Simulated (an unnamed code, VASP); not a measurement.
# Li3Bi (Fm-3m) in two plane-wave programs

Aim: how closely do two programs agree when they are given the same cell, functional and k mesh? The cell is taken from a series of runs on this material, whose earlier steps may have relaxed, scaled, displaced or heated it; both programs get it as it stands.

Program: the unnamed code. Level of theory: plane waves, with VASP 6.6.1 beside it; PBEsol. Results are calculated unless marked as measured.

## 1. The structure

The structure is cubic, space group Fm-3m (No. 225). Conventional cell: a = 6.691 Å, b = 6.691 Å, c = 6.691 Å, α = 90.00°, β = 90.00°, γ = 90.00°. Nearest to Li lie 4 Bi at 2.90 Å and 4 Li at 2.90 Å. Nearest to Li lie 8 Li at 2.90 Å. Bi has 8 Li at 2.90 Å nearest. Farther neighbours are not listed.

## 2. The unnamed code: relaxation of cell and atoms, PBEsol

The unnamed code runs on its PAW soft_1 files.

The relaxed volume is the usual yardstick between codes: in a stiff, nearly cubic crystal its relative difference is about their pressure difference at one cell divided by the bulk modulus.

The input, input.yaml:

```yaml
crystal:
  lattice:
    - [0.0, 3.3454962, 3.3454962]
    - [3.3454962, 0.0, 3.3454962]
    - [3.3454962, 3.3454962, 0.0]
  atoms:
    - { symbol: Li, position: [0.75, 0.75, 0.75] }
    - { symbol: Li, position: [0.5, 0.5, 0.5] }
    - { symbol: Li, position: [0.25, 0.25, 0.25] }
    - { symbol: Bi, position: [0.0, 0.0, 0.0] }
basis:
  ecutwfc: 420
  xc_grid: 2
hamiltonian:
  xc: pbesol
  pseudopotentials: { kind: paw, paw: { folder: soft_1 }, xc_functional: pbe }
kpoints:
  mp_grid: { grid: [7, 7, 7] }
scf:
  occupations: { method: fermi_dirac, width: 0.01 }
  max_iter: 150
output:
  forces: true
  stress: true
relax:
  f_tol: 0.01
  max_steps: 60
  cell: {}
checkpoint:
  write: "../pbesol.run"
  compress: false
  write_wavefunctions: false
  write_every: 100000
```

The run is started by

```bash
dft run input.yaml --threads 4 --pin off --max-ram 7536MiB --backend cpu --events-out ev --progress --plain --runs-dir out
```

Numbers of over 12 decimals in the logs are rounded to 6 here.

The log of the run:

```text
Engine: dft, aarch64-unknown-linux-gnu
Pseudopotentials: kind: paw
Pseudopotential: Li, paw, valence charge 3, recommended cutoff 420 eV (normal), soft_1/Li.paw
Pseudopotential: Bi, paw, valence charge 15, recommended cutoff 420 eV (normal), soft_1/Bi.paw
Functional definition: PBEsol
  exchange = pbesol_x
  correlation = pbesol_c
Crystal: 4 atoms, lattice volume = 74.888 Å³
Basis set: ecut = 420 eV, 1459 PW (Γ), exchange–correlation on 64×64×64 points (8 copies of the dense FFT grid, shifted against one another)
Bands: 16, of which v1, the nominal top of the filled ones, is band 12 counted from 1 (11 counted from 0)
Symmetry: 48 space group operations
Space group: Fm-3m (ITA 225), of the structure as read, at distance tolerance 4.2e-5 Å
k-points: 20 of 343
Non-local potential: Li, projectors of the file, l = 0: 3, l = 1: 2, l = 2: 1
Non-local potential: Bi, projectors of the file, l = 0: 2, l = 1: 2, l = 2: 2, l = 3: 1
PAW form: soft (Blöchl's): semilocal exchange-correlation on the pseudo side does not see the compensation charge
PAW frozen core: Bi, regenerated for the run's functional, and the local potential with it (the file was generated under x = pbe(κ = 0.804, μ = 0.219515), c = pbe(β = 0.066725))
PAW one-centre angular grid: Li, 110 points (default); XC on 64 Gauss nodes
PAW one-centre angular grid: Bi, 590 points (default); XC on 64 Gauss nodes
Initial density: superposition of atomic densities (chi_scale 0.1, normalization cell, long waves kept (reshape's long-wave potential 0.00 eV rms))
Initial wavefunctions: pseudopotential atomic-orbital guess
Functional: x = pbesol(κ = 0.804, μ = 0.123457), c = pbesol(β = 0.046)
SCF iter   1: F=—  HF=-12855.971250 eV  |F-HF|=—  |Δ(HF+E_count)|=         —  Δρ=2.46e-2  dr2=6.64e-1  ethr=3.10e-3  ⟨swp⟩=6.0  Hψ=1536  notcnv=0
preconditioner: auto → none  [insulator: Δε(μ)=0.095 eV  Ē_g=7.347 eV  σ=0.010 eV  W_gap=0.98  n_scr=14 (ndim 8)  ℏωp=12.1 eV  f_vac=0.000  D(μ)=0.04/eV (n_scr^D=0)  ε∞_Penn≈3.7]
SCF iter   2: F=—  HF=-12855.715571 eV  |F-HF|=—  |Δ(HF+E_count)|=   2.56e-1  Δρ=1.02e-2  dr2=5.45e-2  ethr=2.77e-3  ⟨swp⟩=2.8  Hψ=764  notcnv=0
SCF iter   3: F=—  HF=-12855.718446 eV  |F-HF|=—  |Δ(HF+E_count)|=   2.87e-3  Δρ=5.11e-3  dr2=1.03e-2  ethr=2.27e-4  ⟨swp⟩=2.8  Hψ=538  notcnv=0
SCF iter   4: F=—  HF=-12855.722263 eV  |F-HF|=—  |Δ(HF+E_count)|=   3.82e-3  Δρ=7.07e-4  dr2=1.97e-4  ethr=4.28e-5  ⟨swp⟩=2.0  Hψ=400  notcnv=0
SCF iter   5: F=—  HF=-12855.722353 eV  |F-HF|=—  |Δ(HF+E_count)|=   8.98e-5  Δρ=4.06e-5  dr2=7.45e-7  ethr=8.22e-7  ⟨swp⟩=1.5  Hψ=330  notcnv=0
SCF iter   6: F=—  HF=-12855.722362 eV  |F-HF|=—  |Δ(HF+E_count)|=   9.59e-6  Δρ=5.75e-6  dr2=9.59e-9  ethr=4.17e-10  ⟨swp⟩=5.0  Hψ=1016  notcnv=0
SCF iter   7: F=-12855.722362 eV  HF=-12855.722362 eV  |F-HF|=7.29e-10  |Δ(HF+E_count)|=   2.22e-9  Δρ=1.61e-6  dr2=1.10e-9  ethr=3.99e-11  ⟨swp⟩=1.5  Hψ=926  notcnv=0
SCF 1 converged in 7 iterations: F = -12855.722362 eV  dr2 = 1.10e-9
  greatest PAW one-centre occupation: 1.000 electrons in one spin orbital (limit 2), on the Li atom at site 2 (counted from 0), in its partial waves of l = 0
relax step   1: F+E_penalty+E_count = -12855.72236238 eV  Δ(F+E_penalty+E_count) = +0.000e0 eV  max|allowed force component| = 1.735e-17 eV/Å  Δτ_max = 0.0000 Å  P = -0.487 GPa  Ω = 74.888 Å³  (7 SCF iters, dr2 threshold 1.00e-7 eV, accepted)
[...]
relax step   2: F+E_penalty+E_count = -12855.72429528 eV  Δ(F+E_penalty+E_count) = -1.933e-3 eV  max|allowed force component| = 5.782e-17 eV/Å  Δτ_max = 0.0000 Å  P = +0.092 GPa  Ω = 73.402 Å³  energy of the carried Pulay correction = +5.464e-5 eV  (4 SCF iters, dr2 threshold 4.00e-7 eV, accepted)
[...]
relax step   3: F+E_penalty+E_count = -12855.72435135 eV  Δ(F+E_penalty+E_count) = -5.608e-5 eV  max|allowed force component| = 5.522e-17 eV/Å  Δτ_max = 0.0000 Å  P = -0.002 GPa  Ω = 73.634 Å³  energy of the carried Pulay correction = +4.605e-5 eV  (4 SCF iters, dr2 threshold 2.11e-8 eV, accepted)
[...]
relax step   4: F+E_penalty+E_count = -12855.72430058 eV  Δ(F+E_penalty+E_count) = +5.077e-5 eV  max|allowed force component| = 5.667e-17 eV/Å  Δτ_max = 0.0000 Å  P = -0.002 GPa  Ω = 73.634 Å³  stress off target by 1.86e-3 GPa  SCF on the basis re-selected at this cell (its energy is not comparable with the rows above)  (5 SCF iters)
basis re-selected at this cell: Δ(F+E_penalty+E_count) = +5.077e-5 eV, ΔP = +0.000 GPa vs the last step (what re-selecting the basis moved, of the pressure what is left beyond the Pulay correction that the steps carried, after the strain that the cell walked since its last selection, with what the two solves' SCF thresholds leave and, on support functions, any second-order correction that the steps lacked; it is no m [...]
SCF converged after 5 iterations
Free energy (F): -12855.724301 eV
Harris-Foulkes:  -12855.724301 eV  (|F-HF|=1.09e-11)
Internal energy: -12855.724301 eV  (E = F + TS)
E sigma→0 (E₀):  -12855.724301 eV
Fermi energy:    6.400592 eV
--- Per-component energies (eV) ---
  E_band       = -379.867075
  E_kinetic    = 307.038355
  E_local      = -1860.899001  (includes V_loc(G=0)·N_el)
  E_nonlocal   = 350.873716
  E_hartree    = 668.938104
  E_xc         = -176.309910
  E_vxc        = -164.960563  (∫ρ·V_xc dr)
  E_paw        = -10580.388732  (= ΣΔE_a)
  E_vpaw       = -349.796960  (= ΣTr[D̂ρ^β])
  E_aug_tail   = 0.000979  (compensation charges beyond the density's cutoff)
  E_ewald      = -1565.067605
  E_core_change = 0.089794  (= ΣΔE_core)
  E_smearing   = -0.000000  (= −TS)
  E_closure    = 0.000000  (closes the sum)
  Σ components = -12855.724301   (vs F -12855.724301, Δ=0.00e0)
--- Forces (eV/Å), atoms counted from 1 ---
  atom   1  Li     0.00000000    -0.00000000    -0.00000000
  atom   2  Li     0.00000000     0.00000000     0.00000000
  atom   3  Li    -0.00000000     0.00000000     0.00000000
  atom   4  Bi     0.00000000    -0.00000000     0.00000000
  max |Σ_I F_I| component: 1.62e-17 eV/Å
--- Stress (GPa, compression-positive) ---
       -0.001865       0.000000      -0.000000
       -0.000000      -0.001865      -0.000000
       -0.000000       0.000000      -0.001865
  P = ⅓ Tr σ = -0.0019 GPa (-0.019 kbar)
--- Relaxed structure (3 steps of the walk, 3 accepted, 1 SCFs on fresh bases) ---
  F+E_penalty+E_count = -12855.72430058 eV   max|allowed force component| = 5.667e-17 eV/Å   (the final SCF, on the basis selected at the relaxed cell)
  cell:  # Å, volume = 73.6337 Å³
    - [0, 3.326714, 3.326714]
    - [3.326714, 0, 3.326714]
    - [3.326714, 3.326714, 0]
  atoms:
    - { symbol: Li, position: [0.750000, 0.750000, 0.750000] }
    - { symbol: Li, position: [0.5, 0.5, 0.5] }
    - { symbol: Li, position: [0.25, 0.25, 0.25] }
    - { symbol: Bi, position: [0, 0, 0] }
```

Elapsed: 1.9 s, on 4 threads of Arm Neoverse V2, shared host; peak memory 0.34 GiB.

Reading the cycles: dr2 is the Hartree energy of the density residual (eV), the measure of convergence; HF is the Harris–Foulkes estimate of the energy, which meets the free energy F at convergence.

## 3. VASP: relaxation of cell and atoms, PBEsol

The same cell, functional, mesh and smearing now go to VASP, with its own data sets.

Lines of VASP's logs that name or quote its potential files are left out.

The input, INCAR:

```
SYSTEM = Li3Bi
PREC = Accurate
ENCUT = 600
EDIFF = 1E-7
ISMEAR = -1
SIGMA = 0.01
LREAL = .False.
LASPH = .True.
NELM = 100
ALGO = Normal
ISIF = 3
LWAVE = .False.
LCHARG = .False.
GGA = PS
IBRION = 2
NSW = 80
EDIFFG = -0.01
```

The input, POSCAR:

```
Li3Bi
1.0
    0.0000000000      3.3454962000      3.3454962000
    3.3454962000      0.0000000000      3.3454962000
    3.3454962000      3.3454962000      0.0000000000
Li Bi
3 1
Direct
    0.7500000000      0.7500000000      0.7500000000
    0.5000000000      0.5000000000      0.5000000000
    0.2500000000      0.2500000000      0.2500000000
    0.0000000000      0.0000000000      0.0000000000
```

The input, KPOINTS:

```
Automatic mesh
0
Gamma
  7 7 7
  0 0 0
```

Potentials, in the order of the species: Li_sv and Bi_d (PBE family, release 64).

The run is started by

```bash
mpirun -np 1 vasp_std > vasp.out
```

The log of the run:

```text
[banner, memory and clock lines left out]
POSCAR found type information on POSCAR LiBi
 POSCAR found :  2 types and       4 ions
|                                                                             |
|                                                                             |
|     You enforced a specific xc type in the INCAR file but a different       |
|     [... a line on the potential file left out ...]
|     I HOPE YOU KNOW WHAT YOU ARE DOING!                                     |
|                                                                             |

 LDA part: xc-table for (Slater+PW92), standard interpolation
 POSCAR, INCAR and KPOINTS ok, starting setup
 FFT: planning ... GRIDC
 FFT: planning ... GRID_SOFT
 FFT: planning ... GRID
 WAVECAR not read
 entering main loop
N       E                     dE             d eps       ncg     rms          rms(c)
DAV:   1     0.178231596679E+03    0.17823E+03   -0.13426E+04   640   0.181E+03
DAV:   2     0.763996394867E+01   -0.17059E+03   -0.16887E+03   656   0.419E+02
DAV:   3    -0.111746033034E+02   -0.18815E+02   -0.18774E+02  1216   0.109E+02
DAV:   4    -0.124559820617E+02   -0.12814E+01   -0.12805E+01   880   0.297E+01
DAV:   5    -0.125877741286E+02   -0.13179E+00   -0.13179E+00  1088   0.647E+00    0.221E+00
DAV:   6    -0.125084524722E+02    0.79322E-01   -0.77235E-02  1008   0.376E+00    0.116E+00
DAV:   7    -0.124742441591E+02    0.34208E-01   -0.87806E-02   912   0.302E+00    0.220E-01
DAV:   8    -0.124750493552E+02   -0.80520E-03   -0.11341E-02   976   0.751E-01    0.649E-02
DAV:   9    -0.124750955954E+02   -0.46240E-04   -0.36986E-04  1024   0.124E-01    0.415E-02
DAV:  10    -0.124750833691E+02    0.12226E-04   -0.42794E-05  1096   0.656E-02    0.324E-03
DAV:  11    -0.124750860509E+02   -0.26819E-05   -0.83717E-06   936   0.223E-02    0.420E-03
DAV:  12    -0.124750838919E+02    0.21591E-05   -0.41845E-07   728   0.638E-03    0.438E-04
DAV:  13    -0.124750838090E+02    0.82811E-07   -0.74181E-08   656   0.192E-03
   1 F= -.12475084E+02 E0= -.12475084E+02  d E =-.124751E+02
       N       E                     dE             d eps       ncg     rms          rms(c)
DAV:   1    -0.124990662216E+02   -0.23982E-01   -0.57043E-01   672   0.103E+01    0.767E-01
DAV:   2    -0.124805815610E+02    0.18485E-01   -0.47288E-02   800   0.287E+00    0.360E-01
DAV:   3    -0.124773548629E+02    0.32267E-02   -0.11859E-02   680   0.142E+00    0.869E-02
DAV:   4    -0.124772917277E+02    0.63135E-04   -0.58939E-04   752   0.175E-01    0.351E-02
DAV:   5    -0.124773116575E+02   -0.19930E-04   -0.15181E-04  1072   0.108E-01    0.227E-02
DAV:   6    -0.124773029221E+02    0.87354E-05   -0.22679E-05   832   0.605E-02    0.301E-03
DAV:   7    -0.124773021509E+02    0.77127E-06   -0.16484E-06  1016   0.859E-03    0.121E-03
DAV:   8    -0.124773022795E+02   -0.12860E-06   -0.28580E-07   640   0.374E-03    0.156E-04
DAV:   9    -0.124773022322E+02    0.47228E-07   -0.12296E-08   424   0.128E-03
   2 F= -.12477302E+02 E0= -.12477302E+02  d E =-.221842E-02
       N       E                     dE             d eps       ncg     rms          rms(c)
DAV:   1    -0.125005508072E+02   -0.23249E-01   -0.58775E-01   664   0.105E+01    0.780E-01
DAV:   2    -0.124814867971E+02    0.19064E-01   -0.48662E-02   784   0.292E+00    0.366E-01
DAV:   3    -0.124781564187E+02    0.33304E-02   -0.12237E-02   680   0.144E+00    0.882E-02
DAV:   4    -0.124780912679E+02    0.65151E-04   -0.60539E-04   728   0.178E-01    0.357E-02
DAV:   5    -0.124781119129E+02   -0.20645E-04   -0.15904E-04  1080   0.109E-01    0.235E-02
DAV:   6    -0.124781027569E+02    0.91559E-05   -0.23425E-05   816   0.611E-02    0.312E-03
DAV:   7    -0.124781019582E+02    0.79870E-06   -0.18330E-06  1016   0.905E-03    0.129E-03
DAV:   8    -0.124781021000E+02   -0.14179E-06   -0.31876E-07   632   0.386E-03    0.158E-04
DAV:   9    -0.124781020486E+02    0.51388E-07   -0.14386E-08   384   0.134E-03
   3 F= -.12478102E+02 E0= -.12478102E+02  d E =-.301824E-02
[... lines that VASP prints between these steps are left out, but for these:]
 reached required accuracy - stopping structural energy minimisation
```

From OUTCAR (step 3):

```text
 ion  position               nearest neighbor table
   1  0.750  0.750  0.750-   4 2.90   4 2.90   4 2.90   4 2.90
   2  0.500  0.500  0.500-
   3  0.250  0.250  0.250-   4 2.90   4 2.90   4 2.90   4 2.90
   4  0.000  0.000  0.000-   1 2.90   3 2.90   1 2.90   1 2.90   1 2.90   3 2.90   3 2.90   3 2.90

----------------------------------------------------------------------------------------

  volume of cell :      74.8879

  direct lattice vectors                    reciprocal lattice vectors
     0.000000000  3.345496200  3.345496200    -0.149454661  0.149454661  0.149454661
     3.345496200  0.000000000  3.345496200     0.149454661 -0.149454661  0.149454661
     3.345496200  3.345496200  0.000000000     0.149454661  0.149454661 -0.149454661

 Following reciprocal coordinates:
            Coordinates               Weight
  0.000000  0.000000  0.000000      1.000000
  0.142857  0.000000  0.000000      8.000000
  0.285714  0.000000  0.000000      8.000000
  0.428571  0.000000  0.000000      8.000000
  0.142857  0.142857  0.000000      6.000000
  0.285714  0.142857  0.000000     24.000000
  0.428571  0.142857  0.000000     24.000000
 -0.428571  0.142857  0.000000     24.000000
 -0.285714  0.142857  0.000000     24.000000
 -0.142857  0.142857  0.000000     12.000000
  0.285714  0.285714  0.000000      6.000000
  0.428571  0.285714  0.000000     24.000000
 -0.428571  0.285714  0.000000     24.000000
 -0.285714  0.285714  0.000000     12.000000
  0.428571  0.428571  0.000000      6.000000
 -0.428571  0.428571  0.000000     12.000000
  0.428571  0.285714  0.142857     24.000000
 -0.428571  0.285714  0.142857     48.000000
 -0.428571  0.428571  0.142857     24.000000
 -0.285714  0.428571  0.142857     24.000000
   k-points           NKPTS =     20   k-points in BZ     NKDIM =     20   number of bands    NBANDS=     16
[...]
14       7.0541      0.00000
     15       7.2650      0.00000
     16      10.1420      0.00000

 k-point     9 :      -0.2857    0.1429    0.0000
  band No.  band energies     occupation
      1     -42.1760      2.00000
      2     -41.4135      2.00000
      3     -41.4099      2.00000
      4     -17.5786      2.00000
      5     -17.5785      2.00000
      6     -17.5782      2.00000
      7     -17.5592      2.00000
      8     -17.5581      2.00000
      9      -6.1606      2.00000
     10       1.0150      2.00000
     11       2.6054      2.00000
     12       3.7323      2.00000
     13       6.1957      0.00000
     14       7.0110      0.00000
     15       7.5723      0.00000
     16       8.9060      0.00000

 k-point    10 :      -0.1429    0.1429    0.0000
  band No.  band energies     occupation
      1     -42.1762      2.00000
      2     -41.4147      2.00000
      3     -41.4087      2.00000
      4     -17.5807      2.00000
      5     -17.5805      2.00000
      6     -17.5797      2.00000
      7     -17.5595      2.00000
      8     -17.5583      2.00000
      9      -6.3596      2.00000
     10       2.0698      2.00000
     11       3.0362      2.00000
     12       4.1747      2.00000
     13       6.2523      0.00000
     14       7.4112      0.00000
     15       7.6952      0.00000
     16       7.9435      0.00000

 k-point    11 :       0.2857    0.2857    0.0000
  band No.  band energies     occupation
      1     -42.1761      2.00000
      2     -41.4140      2.00000
      3     -41.4093      2.00000
      4     -17.5824      2.00000
      5     -17.5763      2.00000
      6     -17.5763      2.00000
      7     -17.5614      2.00000
      8     -17.5565      2.00000
      9      -6.1836      2.00000
     10       1.7551      2.00000
     11       2.6100      2.00000
     12       2.6100      2.00000
     13       5.5482      0.00000
     14       7.2053      0.00000
     15       9.3227      0.00000
     16       9.3227      0.00000

------------------------ aborting loop because EDIFF is reached ----------------------------------------

  FORCE on cell =-STRESS in cart. coord.  units (eV):
  Direction    XX          YY          ZZ          XY          YZ          ZX
  --------------------------------------------------------------------------------------
  augment   187.51671   187.51671   187.51671     0.00011     0.00011     0.00011
  -------------------------------------------------------------------------------------
  Total       -0.0055699     -0.0055699     -0.0055699     -0.0000000      0.0000000      0.0000000
  in kB       -0.1216599     -0.1216599     -0.1216599     -0.0000000      0.0000000      0.0000000
  external PRESSURE =      -0.1216599 kB  Pullay stress =       0.0000000 kB

 VOLUME and BASIS-vectors are now :
 -----------------------------------------------------------------------------
  energy-cutoff  :      600.00
  volume of cell :       73.35
      direct lattice vectors                 reciprocal lattice vectors
     0.000000000  3.322460376  3.322460376    -0.150490884  0.150490884  0.150490884
     3.322460376 -0.000000000  3.322460376     0.150490884 -0.150490884  0.150490884
     3.322460376  3.322460376  0.000000000     0.150490884  0.150490884 -0.150490884

 POSITION                                       TOTAL-FORCE (eV/Angst)
 -----------------------------------------------------------------------------------
      4.98369      4.98369      4.98369         0.000000      0.000000      0.000000
      3.32246      3.32246      3.32246        -0.000000      0.000000      0.000000
      1.66123      1.66123      1.66123        -0.000000     -0.000000     -0.000000
      0.00000      0.00000      0.00000        -0.000000      0.000000      0.000000
 -----------------------------------------------------------------------------------
    total drift:                               -0.000000      0.000000      0.000000

  FREE ENERGIE OF THE ION-ELECTRON SYSTEM (eV)
  ---------------------------------------------------
  free  energy   TOTEN  =       -12.4781020486 eV

  energy  without entropy=      -12.4781020486  energy(sigma->0) =      -12.47810205

 reached required accuracy - stopping structural energy minimisation

[... 9 further parts left out ...]
```

CONTCAR:

```
Li3Bi
   1.00000000000000
     0.0000000000000000    3.3224603758217421    3.3224603758217421
     3.3224603758217421   -0.0000000000000000    3.3224603758217421
     3.3224603758217421    3.3224603758217421    0.0000000000000000
  Li              Bi
     3     1
Direct
     0.7500000000000000    0.7500000000000000    0.7500000000000000
     0.5000000000000000    0.5000000000000000    0.5000000000000000
     0.2500000000000000    0.2500000000000000    0.2500000000000000
     0.0000000000000000    0.0000000000000000    0.0000000000000000
```

## 4. Comparison

Known differences besides the potentials themselves: the cutoff is 420 eV in the unnamed code and 600 eV in VASP; the unnamed code makes its cores anew for this functional, VASP keeps those of its PBE data sets; the unnamed code adds a Pulay correction to the stress that steers its cell, VASP none. Total energies have different zeros and are not compared.

The two programs side by side:

```csv
quantity,unnamed code,VASP,difference
volume (Å³),73.63,73.35,+0.38 %
"edge a after relaxation, in the typed setting (Å)",4.705,4.699,+0.13 %
```

## 5. Summary of results

| Property | Result |
| --- | --- |
| difference in volume (relaxation of cell and atoms, PBEsol) | 0.38 % |

The difference in volume is 0.38 % (relaxation of cell and atoms, PBEsol), within the 1.2 % picked in this series as the mark of a large difference, as far as the stopping tolerances let one tell. How closely two codes agree says nothing of how well the functional describes the real material.

[Lines on the potential files, build, host, timing and source positions are cut from VASP's logs without a mark.]

[Logs are printed without paths, hosts, clocks, repeated set-up lines and the standing remarks that a program may print on its own settings, such as how far it seeks lower states.]

[Hosts, paths, dates, database ids (printed as entryN), source tags and the programs' standing remarks are cut or masked in the printed files.]

[VASP runs that did not converge can be left out without a line of their own.]
